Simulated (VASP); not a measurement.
# Si (P6_3/mmc) in VASP: a series of runs, part 2 of 2

VASP 6.6.1.

## Step 4: Relaxation of shape and atoms at fixed volume, PBE (volume scaled by 1.03)

File INCAR:

```
SYSTEM = Si
PREC = Accurate
ENCUT = 600
EDIFF = 1E-6
ISMEAR = 0
SIGMA = 0.1
LREAL = .False.
LASPH = .True.
NELM = 100
ALGO = Normal
ISIF = 4
LWAVE = .False.
LCHARG = .False.
GGA = PE
IBRION = 2
NSW = 50
EDIFFG = -0.01
```

File KPOINTS:

```
regular mesh
0
Gamma
  18 18 10
  0 0 0
```

File POSCAR:

```
Si
1.0
    2.7122675781      0.0000000000      0.0000000000
   -1.3561337890      2.3488926245      0.0000000000
    0.0000000000      0.0000000000      4.6454033652
Si
2
Direct
    0.3333333333      0.6666666667      0.2500000000
    0.6666666667      0.3333333333      0.7500000000
```

Potentials or basis: VASP PAW PBE potentials, release 64 (Si).

Run with:

```console
cat potpaw_PBE.64/Si/POTCAR > POTCAR
mpirun -np 1 vasp_std > vasp.out
```

OUTCAR:

```text
SYSTEM = Si
   PREC = Accurate
   ENCUT = 600
   EDIFF = 1E-6
   ISMEAR = 0
   LREAL = .False.
   LASPH = .True.
   NELM = 100
   ISIF = 4
   GGA = PE
   IBRION = 2
   NSW = 50
   EDIFFG = -0.01

 ion  position               nearest neighbor table
   1  0.333  0.667  0.250-   2 2.80   2 2.80   2 2.80   2 2.80   2 2.80   2 2.80
   2  0.667  0.333  0.750-   1 2.80   1 2.80   1 2.80   1 2.80   1 2.80   1 2.80

  LATTYP: Found a hexagonal cell.
 ALAT       =     2.7122675781
 C/A-ratio  =     1.7127378592

  Lattice vectors:

 A1 = (   2.7122675781,   0.0000000000,   0.0000000000)
 A2 = (  -1.3561337890,   2.3488926245,   0.0000000000)
 A3 = (   0.0000000000,   0.0000000000,   4.6454033652)

Analysis of symmetry for initial positions (statically):
=====================================================================
 Subroutine PRICEL returns:
 Original cell was already a primitive cell.

 Routine SETGRP: Setting up the symmetry group for a
 hexagonal supercell.

 Subroutine GETGRP returns: Found 24 space group operations
 (whereof 12 operations were pure point group operations)
 out of a pool of 24 trial point group operations.

The static configuration has the point symmetry D_3d.
 The point group associated with its full space group is D_6h.

Analysis of symmetry for dynamics (positions and initial velocities):
=====================================================================
 Subroutine PRICEL returns:
 Original cell was already a primitive cell.

 Routine SETGRP: Setting up the symmetry group for a
 hexagonal supercell.

 Subroutine GETGRP returns: Found 24 space group operations
 (whereof 12 operations were pure point group operations)
 out of a pool of 24 trial point group operations.

The dynamic configuration has the point symmetry D_3d.
[... 170 lines left out ...]

 POSITION                                       TOTAL-FORCE (eV/Angst)
 -----------------------------------------------------------------------------------
     -0.00000      1.56593      1.16135        -0.000000      0.000000      0.000000
      1.35613      0.78296      3.48405         0.000000     -0.000000      0.000000
 -----------------------------------------------------------------------------------
    total drift:                               -0.000000      0.000000      0.000000

  FREE ENERGIE OF THE ION-ELECTRON SYSTEM (eV)
  ---------------------------------------------------
  free  energy   TOTEN  =        -9.8323952665 eV

  energy  without entropy=       -9.8291106804  energy(sigma->0) =       -9.83075297

--------------------------------------- Ionic step        2  -------------------------------------------

 number of electron       8.0000000 magnetization

 Free energy of the ion-electron system (eV)
  ---------------------------------------------------
  ext. energy  EPLUGINS =         0.00000000
  ---------------------------------------------------
  free energy    TOTEN  =        -9.83240511 eV

  energy without entropy =       -9.82918065  energy(sigma->0) =       -9.83079288

 E-fermi :   9.8517     XC(G=0): -11.1030

 val. band max:        9.8317087290   @ k =   0.1667   0.1111   0.4000
 cond. band min:       9.9096506648   @ k =   0.2778   0.0000   0.4000
 fundamental gap:      0.0779419358
 Fermi energy:         9.8517209771

 k-point     1 :       0.0000    0.0000    0.0000
  band No.  band energies     occupation
      1      -4.3778      2.00000
      2       1.6558      2.00000
      3       2.8797      2.00000
      4      18.6324      0.00000
      5      18.6324      0.00000
      6      19.6714      0.00000
      7      19.9679      0.00000
      8      19.9679      0.00000
[... 243 lines left out ...]
 k-point    24 :       0.3889    0.1111    0.0000
  band No.  band energies     occupation
      1       0.9809      2.00000
      2       3.8837      2.00000
      3       6.9207      2.00000
      4       7.8814      2.00000
      5       9.6636      1.99221
      6      10.7753      0.00000
      7      11.0281      0.00000
      8      16.0553      0.00000

 [... further k-points ...]
[... 5 lines left out ...]
  --------------------------------------------------------------------------------------
  -------------------------------------------------------------------------------------
  Total       -0.4542932     -0.4542932     -0.4455506     -0.0000000     -0.0000000      0.0000000
  in kB      -24.5939141    -24.5939141    -24.1206218     -0.0000000     -0.0000000      0.0000000
  external PRESSURE =     -24.4361500 kB  Pullay stress =       0.0000000 kB

 VOLUME and BASIS-vectors are now :
 -----------------------------------------------------------------------------
  energy-cutoff  :      600.00
  volume of cell :       29.60
      direct lattice vectors                 reciprocal lattice vectors
     2.711539745 -0.000000000  0.000000000     0.368794152  0.212923403  0.000000000
    -1.355769872  2.348262302  0.000000000     0.000000000  0.425846806  0.000000000
     0.000000000  0.000000000  4.647897545    -0.000000000 -0.000000000  0.215151042

 POSITION                                       TOTAL-FORCE (eV/Angst)
 -----------------------------------------------------------------------------------
     -0.00000      1.56551      1.16197         0.000000     -0.000000     -0.000000
      1.35577      0.78275      3.48592        -0.000000      0.000000      0.000000
 -----------------------------------------------------------------------------------
    total drift:                               -0.000000      0.000000      0.000000

  FREE ENERGIE OF THE ION-ELECTRON SYSTEM (eV)
  ---------------------------------------------------
  free  energy   TOTEN  =        -9.8324051090 eV

  energy  without entropy=       -9.8291806495  energy(sigma->0) =       -9.83079288

 reached required accuracy - stopping structural energy minimisation
```

Wall time 29 s (1 thread of Intel Xeon Platinum 8488C (Sapphire Rapids), shared host); peak memory 0.19 GiB.

What came out:

* Free energy: -9.8324 eV
* Energy gained by relaxing: 0.0 meV/atom
* Ionic steps: 2
* Pressure after relaxing: -2.4 GPa
* Band gap on the k mesh: zero (band 4 reaches 18.63 eV, above the bottom of band 5 at 6.28 eV)

Final structure:
```
Si
1.0
     2.71154    0.00000    0.00000
    -1.35577    2.34826    0.00000
     0.00000    0.00000    4.64790
Si
2
Direct
  0.33333 0.66667 0.25000
  0.66667 0.33333 0.75000
```

## Step 5: Relaxation of shape and atoms at fixed volume, PBE (volume scaled by 1.06)

File INCAR:

```
SYSTEM = Si
PREC = Accurate
ENCUT = 600
EDIFF = 1E-6
ISMEAR = 0
SIGMA = 0.1
LREAL = .FALSE.
LASPH = .TRUE.
NELM = 60
ALGO = Normal
ISIF = 4
LWAVE = .FALSE.
LCHARG = .FALSE.
GGA = PE
IBRION = 2
NSW = 50
EDIFFG = -0.01
```

File KPOINTS:

```
Automatic mesh
0
G
  18 18 10
  0 0 0
```

File POSCAR:

```
Si
1.0
    2.7376269350      0.0000000000      0.0000000000
   -1.3688134675      2.3708544718      0.0000000000
    0.0000000000      0.0000000000      4.6925467227
Si
2
Direct
    0.3333333333      0.6666666667      0.2500000000
    0.6666666667      0.3333333333      0.7500000000
```

Run with:

```console
cat potpaw_PBE.64/Si/POTCAR > POTCAR
mpirun -np 1 vasp_std > vasp.out
```

It took 37 s on 1 thread of Intel Xeon Platinum 8488C (Sapphire Rapids), shared host; peak memory 0.19 GiB.

Results (log left out):

```
Free energy               : -9.8136 eV
Energy gained by relaxing : 0.0 meV/atom
Ionic steps               : 2
Pressure after relaxing   : -4.5 GPa
Band gap on the k mesh    : zero (band 4 reaches 18.03 eV, above the bottom of band 5 at 5.94 eV)
```

Final structure:
```
Si
1.0
     2.73696    0.00000    0.00000
    -1.36848    2.37028    0.00000
     0.00000    0.00000    4.69482
Si
2
Direct
  0.33333 0.66667 0.25000
  0.66667 0.33333 0.75000
```

Levels at points of the mesh, in eV from the Fermi level:
| k point | band 1 | band 2 | band 3 | band 4 | band 5 | band 6 | band 7 | band 8 |
| --- | --- | --- | --- | --- | --- | --- | --- | --- |
| (0.00, 0.00, 0.00) | -13.96 | -8.11 | -6.78 | 8.56 | 8.56 | 9.51 | 9.93 | 9.93 |
| (0.50, 0.00, 0.00) | -7.92 | -7.24 | -1.99 | -1.78 | -1.40 | 0.21 | 3.65 | 5.87 |
| (0.00, 0.00, 0.50) | -12.33 | -12.33 | 0.39 | 0.39 | 9.73 | 9.73 | 9.73 | 9.73 |
| (0.50, 0.00, 0.50) | -6.31 | -6.31 | -5.69 | -5.69 | 5.06 | 5.06 | 5.19 | 5.19 |

## Step 6: Relaxation of shape and atoms at fixed volume, PBE (volume scaled by 1.10)

File INCAR:

```
SYSTEM = Si
PREC = Accurate ; ENCUT = 600
EDIFF = 1E-6 ; ISMEAR = 0
SIGMA = 0.1 ; LREAL = .FALSE.
LASPH = .TRUE. ; NELM = 80
ALGO = Normal ; ISIF = 4
LWAVE = .FALSE. ; LCHARG = .FALSE.
GGA = PE ; IBRION = 2
NSW = 50 ; EDIFFG = -0.01
```

KPOINTS is that of step 5.

File POSCAR:

```
Si
1.0
    2.7716382007      0.0000000000      0.0000000000
   -1.3858191003      2.4003090919      0.0000000000
    0.0000000000      0.0000000000      4.7508451896
Si
2
Direct
    0.3333333333      0.6666666667      0.2500000000
    0.6666666667      0.3333333333      0.7500000000
```

Potentials or basis: VASP PAW PBE potentials, release 64 (Si).

Run with:

```console
cat potpaw_PBE.64/Si/POTCAR > POTCAR
mpirun -np 1 vasp_std > vasp.out
```

It took 35 s on 1 thread of Intel Xeon Platinum 8488C (Sapphire Rapids), shared host; peak memory 0.19 GiB.

The run converged. Its results:

```yaml
Free_energy: -9.7727 eV
Energy_gained_by_relaxing: 0.0 meV/atom
Ionic_steps: 2
Pressure_after_relaxing: -6.8 GPa
Band_gap_on_the_k_mesh: zero (band 4 reaches 17.28 eV, above the bottom of band 5 at 5.52 eV)
```

Stress tensor (GPa, compression positive):
```
-6.85  0.00  0.00
 0.00 -6.85  0.00
 0.00  0.00 -6.73
```

Final structure:
```
Si
1.0
     2.77022    0.00000    0.00000
    -1.38511    2.39908    0.00000
     0.00000    0.00000    4.75570
Si
2
Direct
  0.33333 0.66667 0.25000
  0.66667 0.33333 0.75000
```

Levels at points of the mesh, in eV from the Fermi level:
```tsv
k point	band 2	band 3	band 4	band 5	band 6	band 7
(0.00, 0.00, 0.00)	-8.00	-6.53	8.28	8.28	9.13	9.68
(0.50, 0.00, 0.00)	-7.03	-1.97	-1.88	-1.31	0.32	3.55
(0.00, 0.00, 0.50)	-12.04	0.39	0.39	9.38	9.38	9.38
(0.50, 0.00, 0.50)	-6.20	-5.51	-5.51	4.91	4.91	4.98
```

## Step 7: Summary

```tsv
task	cell	gap on the mesh (eV)	pressure (GPa)
relaxation of cell and atoms	relaxed from a = 2.666, b = 2.666, c = 4.506 Å, angles 90.0, 90.0, 120.0°, 2 atoms	none	0.0
relaxation of shape and atoms at fixed volume	relaxed from a = 2.659, b = 2.659, c = 4.553 Å, angles 90.0, 90.0, 120.0°, 2 atoms	none	2.8
relaxation of shape and atoms at fixed volume	relaxed from a = 2.712, b = 2.712, c = 4.645 Å, angles 90.0, 90.0, 120.0°, 2 atoms	none	-2.4
relaxation of shape and atoms at fixed volume	relaxed from a = 2.738, b = 2.738, c = 4.693 Å, angles 90.0, 90.0, 120.0°, 2 atoms	none	-4.5
relaxation of shape and atoms at fixed volume	relaxed from a = 2.772, b = 2.772, c = 4.751 Å, angles 90.0, 90.0, 120.0°, 2 atoms	none	-6.8
```

Alike in all rows: level PBE; potentials or basis VASP PAW PBE potentials, release 64 (Si); no spin polarisation; k mesh 18 × 18 × 10; cutoff (eV) 600; smearing gaussian 0.1 eV.

Caveats: the relaxation stopped at its first step, so nothing moved (some runs).

Absolute energies hang on the potentials; compare differences alone.
